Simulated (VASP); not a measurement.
# CrTe2 in VASP: a series of runs

CrTe2 is run at these levels: PBEsol; tasks: single point.

Program: VASP 6.6.1. These are calculated values, not measurements. Logs are shortened: lines on timing, memory, paths and dates and some standing lists are left out, and cuts for length are marked.

**1. The cell of the first run**

The cell holds a sheet with vacuum, 3 atoms: a = 3.414 Å, b = 3.414 Å, c = 31.000 Å, α = 90.00°, β = 90.00°, γ = 120.00°.

**2. Single point, PBEsol**

File INCAR:

```
SYSTEM = CrTe2
PREC     = Accurate       ! precision mode
ENCUT    = 520            ! plane-wave cutoff, eV
EDIFF    = 1E-6           ! SCF threshold, eV
ISMEAR   = 0              ! smearing method
SIGMA    = 0.02           ! smearing width, eV
LREAL    = .False.        ! projectors in reciprocal space
LASPH    = .True.         ! aspherical terms in the spheres
NELM     = 60             ! most SCF steps
ALGO     = Normal         ! electronic algorithm
ISIF     = 2              ! what is computed and relaxed
LWAVE    = .False.        ! write WAVECAR
LCHARG   = .False.        ! write CHGCAR
LDIPOL   = .True.       
IDIPOL   = 3            
DIPOL    = 0.5 0.5 0.323
GGA      = PS             ! functional
NBANDS   = 19             ! bands
```

File KPOINTS:

```
Automatic mesh
0
Gamma
  12 12 1
  0 0 0
```

File POSCAR:

```
CrTe2
1.0
    3.4137254274      0.0000000000      0.0000000000
   -1.7068627137      2.9563729416      0.0000000000
    0.0000000000      0.0000000000     31.0000000000
Cr Te
1 2
Direct
    0.3333333333      0.6666666667      0.3225806452
    0.6666666667      0.3333333333      0.3773829965
    0.6666666667      0.3333333333      0.2677782938
```

Potentials or basis: VASP PAW PBE potentials, release 64 (Cr_pv, Te).

Run with:

```console
$ cat potpaw_PBE.64/Cr_pv/POTCAR potpaw_PBE.64/Te/POTCAR > POTCAR
$ mpirun -np 1 vasp_std > vasp.out
```

OUTCAR:

```text
SYSTEM = CrTe2
   PREC = Accurate
   ENCUT = 520
   EDIFF = 1E-6
   ISMEAR = 0
   LREAL = .False.
   LASPH = .True.
   NELM = 60
   ISIF = 2
   GGA = PS

 ion  position               nearest neighbor table
   1  0.333  0.667  0.323-   2 2.60   2 2.60   2 2.60   3 2.60   3 2.60   3 2.60
   2  0.667  0.333  0.377-   1 2.60   1 2.60   1 2.60   3 3.40
   3  0.667  0.333  0.268-   1 2.60   1 2.60   1 2.60   2 3.40

  LATTYP: Found a hexagonal cell.
 ALAT       =     3.4137254274
 C/A-ratio  =     9.0809881050

  Lattice vectors:

 A1 = (   3.4137254274,   0.0000000000,   0.0000000000)
 A2 = (  -1.7068627137,   2.9563729416,   0.0000000000)
 A3 = (   0.0000000000,   0.0000000000,  31.0000000000)

Analysis of symmetry for initial positions (statically):
=====================================================================
 Subroutine PRICEL returns:
 Original cell was already a primitive cell.

 Routine SETGRP: Setting up the symmetry group for a
 hexagonal supercell.

 Subroutine GETGRP returns: Found 12 space group operations
 (whereof  6 operations were pure point group operations)
 out of a pool of 24 trial point group operations.

The static configuration has the point symmetry C_3v.
 The point group associated with its full space group is D_3h.

Analysis of symmetry for dynamics (positions and initial velocities):
=====================================================================
 Subroutine PRICEL returns:
 Original cell was already a primitive cell.

 Routine SETGRP: Setting up the symmetry group for a
 hexagonal supercell.

 Subroutine GETGRP returns: Found 12 space group operations
 (whereof  6 operations were pure point group operations)
 out of a pool of 24 trial point group operations.

The dynamic configuration has the point symmetry C_3v.
 The point group associated with its full space group is D_3h.

 Subroutine INISYM returns: Found 12 space group operations
 (whereof  6 operations are pure point group operations),
 and found     1 'primitive' translations

----------------------------------------------------------------------------------------

                                     Primitive cell

  volume of cell :     312.8596

  direct lattice vectors                    reciprocal lattice vectors
     3.413725427  0.000000000  0.000000000     0.292935100  0.169126159  0.000000000
[... 85 lines left out ...]
   NSW    =      0    number of steps for IOM
   IBRION =     -1    ionic relax: 0-MD 1-quasi-New 2-CG
   NFREE  =      0    steps in history (QN), initial steepest desc. (CG)
   ISIF   =      2    stress and relaxation
   ISYM   =      2    0-nonsym 1-usesym 2-fastsym
   POTIM  = 0.5000    time-step for ionic-motion
   TEBEG  =    0.0;   TEEND  =   0.0 temperature during run
   PSTRESS=    0.0 pullay stress
   NELECT =      24.0000    total number of electrons
   NUPDOWN=      -1.0000    fix difference up-down
   EMIN   =  10.00;   EMAX   =-10.00  energy-range for DOS
   EFERMI =   0.00;   METHOD = LEGACY
   ISMEAR =     0;   SIGMA  =   0.02  broadening in eV -4-tet -1-fermi 0-gaus
   EFERMI_NEDOS =   21; number of points for ismear=-14 and -15
   IALGO  =     38    algorithm
   IMIX   =      4    mixing-type and parameters
     AMIX     =   0.40;   BMIX     =  1.00
     AMIX_MAG =   1.60;   BMIX_MAG =  1.00
  volume/ion in A,a.u.               =     104.29       703.76
  Fermi-wavevector in a.u.,A,eV,Ry     =   0.695604  1.314501  6.583382  0.483865
  Thomas-Fermi vector in A             =   1.778422
   LORBIT       =      0    0 simple, 1 ext, 2 COOP (PROOUT), +10 PAW based schemes
   GGA     = PS    functional components
   LHFCALC =     F    Hartree Fock is set to
   AEXX    =    0.0000 exact exchange contribution
   IVDW    =     0    specifies the selected vdW correction
   LEPSILON=     F    determine dielectric tensor
   LRPA    =     F    only Hartree local field effects (RPA)
 non-spin polarized calculation
 Gauss-broadening in eV      SIGMA  =   0.02
  energy-cutoff  :      520.00
  volume of cell :      312.86
 maximum number of plane-waves:      8471
 NGX is ok and might be reduce to    28
   NGX = 13   NGY = 13   NGZ =115

 dipolmoment           0.000000      0.000000      0.000001 electrons x Angstroem

 number of electron      24.0000000 magnetization

 dipolmoment           0.000000      0.000000     -0.000000 electrons x Angstroem

 Free energy of the ion-electron system (eV)
  ---------------------------------------------------
  ext. energy  EPLUGINS =         0.00000000
  ---------------------------------------------------
  free energy    TOTEN  =       -17.52714613 eV

  energy without entropy =      -17.52714613  energy(sigma->0) =      -17.52714613

 E-fermi :  -1.8514     XC(G=0):  -2.6960

 val. band max:       -2.0604355927   @ k =   0.3333   0.3333   0.0000
 cond. band min:      -1.4751367144   @ k =   0.3333   0.3333   0.0000
 fundamental gap:      0.5852988784
 Fermi energy:        -1.8513962453

 k-point     1 :       0.0000    0.0000    0.0000
  band No.  band energies     occupation
      1     -44.6819      2.00000
      2     -44.6196      2.00000
      3     -44.6196      2.00000
      4     -15.3181      2.00000
      5     -14.2550      2.00000
      6      -7.2999      2.00000
[... 395 lines left out ...]
      6      -6.7546      2.00000
[... 11 lines left out ...]
     18       2.7468      0.00000
     19       5.1065      0.00000

------------------------ aborting loop because EDIFF is reached ----------------------------------------

 vacuum level on the upper side and lower side of the slab       (xc-potential included)        -0.006        -0.006

  FORCE on cell =-STRESS in cart. coord.  units (eV):
  Direction    XX          YY          ZZ          XY          YZ          ZX
  --------------------------------------------------------------------------------------
  -------------------------------------------------------------------------------------
  Total        0.0050257      0.0050257      0.0188243      0.0000000      0.0000000     -0.0000000
  in kB        0.0257372      0.0257372      0.0964007      0.0000000      0.0000000     -0.0000000
  external PRESSURE =       0.0492917 kB  Pullay stress =       0.0000000 kB

 VOLUME and BASIS-vectors are now :
 -----------------------------------------------------------------------------
  energy-cutoff  :      520.00
  volume of cell :      312.86
      direct lattice vectors                 reciprocal lattice vectors
     3.413725427  0.000000000  0.000000000     0.292935100  0.169126159  0.000000000
    -1.706862714  2.956372942  0.000000000     0.000000000  0.338252318  0.000000000
     0.000000000  0.000000000 31.000000000     0.000000000  0.000000000  0.032258065

 POSITION                                       TOTAL-FORCE (eV/Angst)
 -----------------------------------------------------------------------------------
     -0.00000      1.97092     10.00000         0.000000      0.000000     -0.000000
      1.70686      0.98546     11.69887         0.000000     -0.000000      0.007940
      1.70686      0.98546      8.30113        -0.000000     -0.000000     -0.007940
 -----------------------------------------------------------------------------------
    total drift:                                0.000000     -0.000000      0.000089

  FREE ENERGIE OF THE ION-ELECTRON SYSTEM (eV)
  ---------------------------------------------------
  free  energy   TOTEN  =       -17.5271461259 eV

  energy  without entropy=      -17.5271461259  energy(sigma->0) =      -17.52714613

 vacuum level on the upper side and lower side of the slab         2.804         2.804
```

OSZICAR:

```text
N       E                     dE             d eps       ncg     rms          rms(c)
DAV:   1     0.135148832545E+03    0.13515E+03   -0.10484E+04   922   0.914E+02
DAV:   2    -0.908059359919E+01   -0.14423E+03   -0.14137E+03   927   0.218E+02
DAV:   3    -0.190866422523E+02   -0.10006E+02   -0.99310E+01   948   0.531E+01
[... 17 lines left out ...]
DAV:  21    -0.175271399783E+02   -0.65668E-05   -0.23954E-07   675   0.151E-03    0.143E-03
DAV:  22    -0.175271437216E+02   -0.37433E-05   -0.71324E-08   548   0.123E-03    0.884E-04
DAV:  23    -0.175271447447E+02   -0.10231E-05   -0.37053E-08   506   0.102E-03    0.357E-04
DAV:  24    -0.175271458354E+02   -0.10906E-05   -0.18828E-08   491   0.438E-04    0.457E-04
DAV:  25    -0.175271461259E+02   -0.29047E-06   -0.31839E-09   472   0.278E-04
   1 F= -.17527146E+02 E0= -.17527146E+02  d E =-.563924E-51
```

stdout:

```text
POSCAR found type information on POSCAR CrTe
 POSCAR found :  2 types and       3 ions
 scaLAPACK will be used
 -----------------------------------------------------------------------------
|                                                                             |
|                                                                             |
|     You enforced a specific xc type in the INCAR file but a different       |
|     I HOPE YOU KNOW WHAT YOU ARE DOING!                                     |
|                                                                             |
 -----------------------------------------------------------------------------

 LDA part: xc-table for (Slater+PW92), standard interpolation
 POSCAR, INCAR and KPOINTS ok, starting setup
 FFT: planning ... GRIDC
 FFT: planning ... GRID_SOFT
 FFT: planning ... GRID
 WAVECAR not read
 entering main loop
```

Run time: 3.9 min. Hardware: 1 thread of AMD EPYC 7R43 (Zen 3), shared host; peak memory 0.44 GiB.

Results:

| Quantity | Value |
| --- | --- |
| Free energy | -17.5271 eV |
| Largest force | 0.008 eV/Å |
| Band gap on the k mesh | 0.59 eV, direct |

Forces on the atoms (eV/Å):
```
Cr   0.000  0.000  0.000
Te   0.000  0.000  0.008
Te   0.000  0.000 -0.008
```

Caveat: the PAW data sets were made with another functional, which shifts forces and pressure a little; spin-orbit coupling is left out, which moves the levels of the heavy elements. Spin polarisation is off, so any magnetic state and its effect on volume and gap are missing.

**3. Single point, PBEsol**

File INCAR:

```
ALGO     = Normal         # electronic algorithm
DIPOL    = 0.5 0.5 0.323
EDIFF    = 1E-7           # SCF threshold, eV
ENCUT    = 520            # plane-wave cutoff, eV
GGA      = PS             # functional
IDIPOL   = 3            
ISIF     = 2              # what is computed and relaxed
ISMEAR   = 0              # smearing method
LASPH    = True           # aspherical terms in the spheres
LCHARG   = False          # write CHGCAR
LDIPOL   = True         
LREAL    = False          # projectors in reciprocal space
LWAVE    = False          # write WAVECAR
NBANDS   = 19             # bands
NELM     = 100            # most SCF steps
PREC     = Accurate       # precision mode
SIGMA    = 0.02           # smearing width, eV
```

File KPOINTS:

```
k-points
0
Gamma
  12 12 1
```

POSCAR is that of step 2.

Potentials or basis: VASP PAW PBE potentials, release 64 (Cr_pv, Te).

Run with:

```console
$ cat potpaw_PBE.64/Cr_pv/POTCAR potpaw_PBE.64/Te/POTCAR > POTCAR
$ mpirun -np 1 vasp_std > vasp.out
```

It took 4.8 min on 1 thread of AMD EPYC 7R43 (Zen 3), shared host; peak memory 0.44 GiB.

It converged, with:

- Free energy: -17.5271 eV
- Largest force: 0.008 eV/Å
- Band gap on the k mesh: 0.59 eV, direct

Forces in eV/Å, atoms in the order of the input:
```
Cr   0.000  0.000  0.000
Te   0.000  0.000  0.008
Te   0.000  0.000 -0.008
```

Levels at points of the mesh, in eV from the valence-band top:
| k point | band 8 | band 9 | band 10 | band 11 | band 12 | band 13 | band 14 | band 15 | band 16 | band 17 |
| --- | --- | --- | --- | --- | --- | --- | --- | --- | --- | --- |
| (0.00, 0.00, 0.00) | -1.23 | -1.23 | -0.63 | -0.63 | -0.35 | 3.40 | 3.40 | 3.42 | 3.42 | 4.13 |
| (0.50, 0.00, 0.00) | -3.21 | -1.84 | -1.34 | -0.75 | -0.35 | 0.83 | 0.98 | 2.78 | 3.07 | 3.39 |

Caveat: the PAW data sets were made with another functional, which shifts forces and pressure a little; spin-orbit coupling is left out, which moves the levels of the heavy elements. Spin polarisation is off, so any magnetic state and its effect on volume and gap are missing.
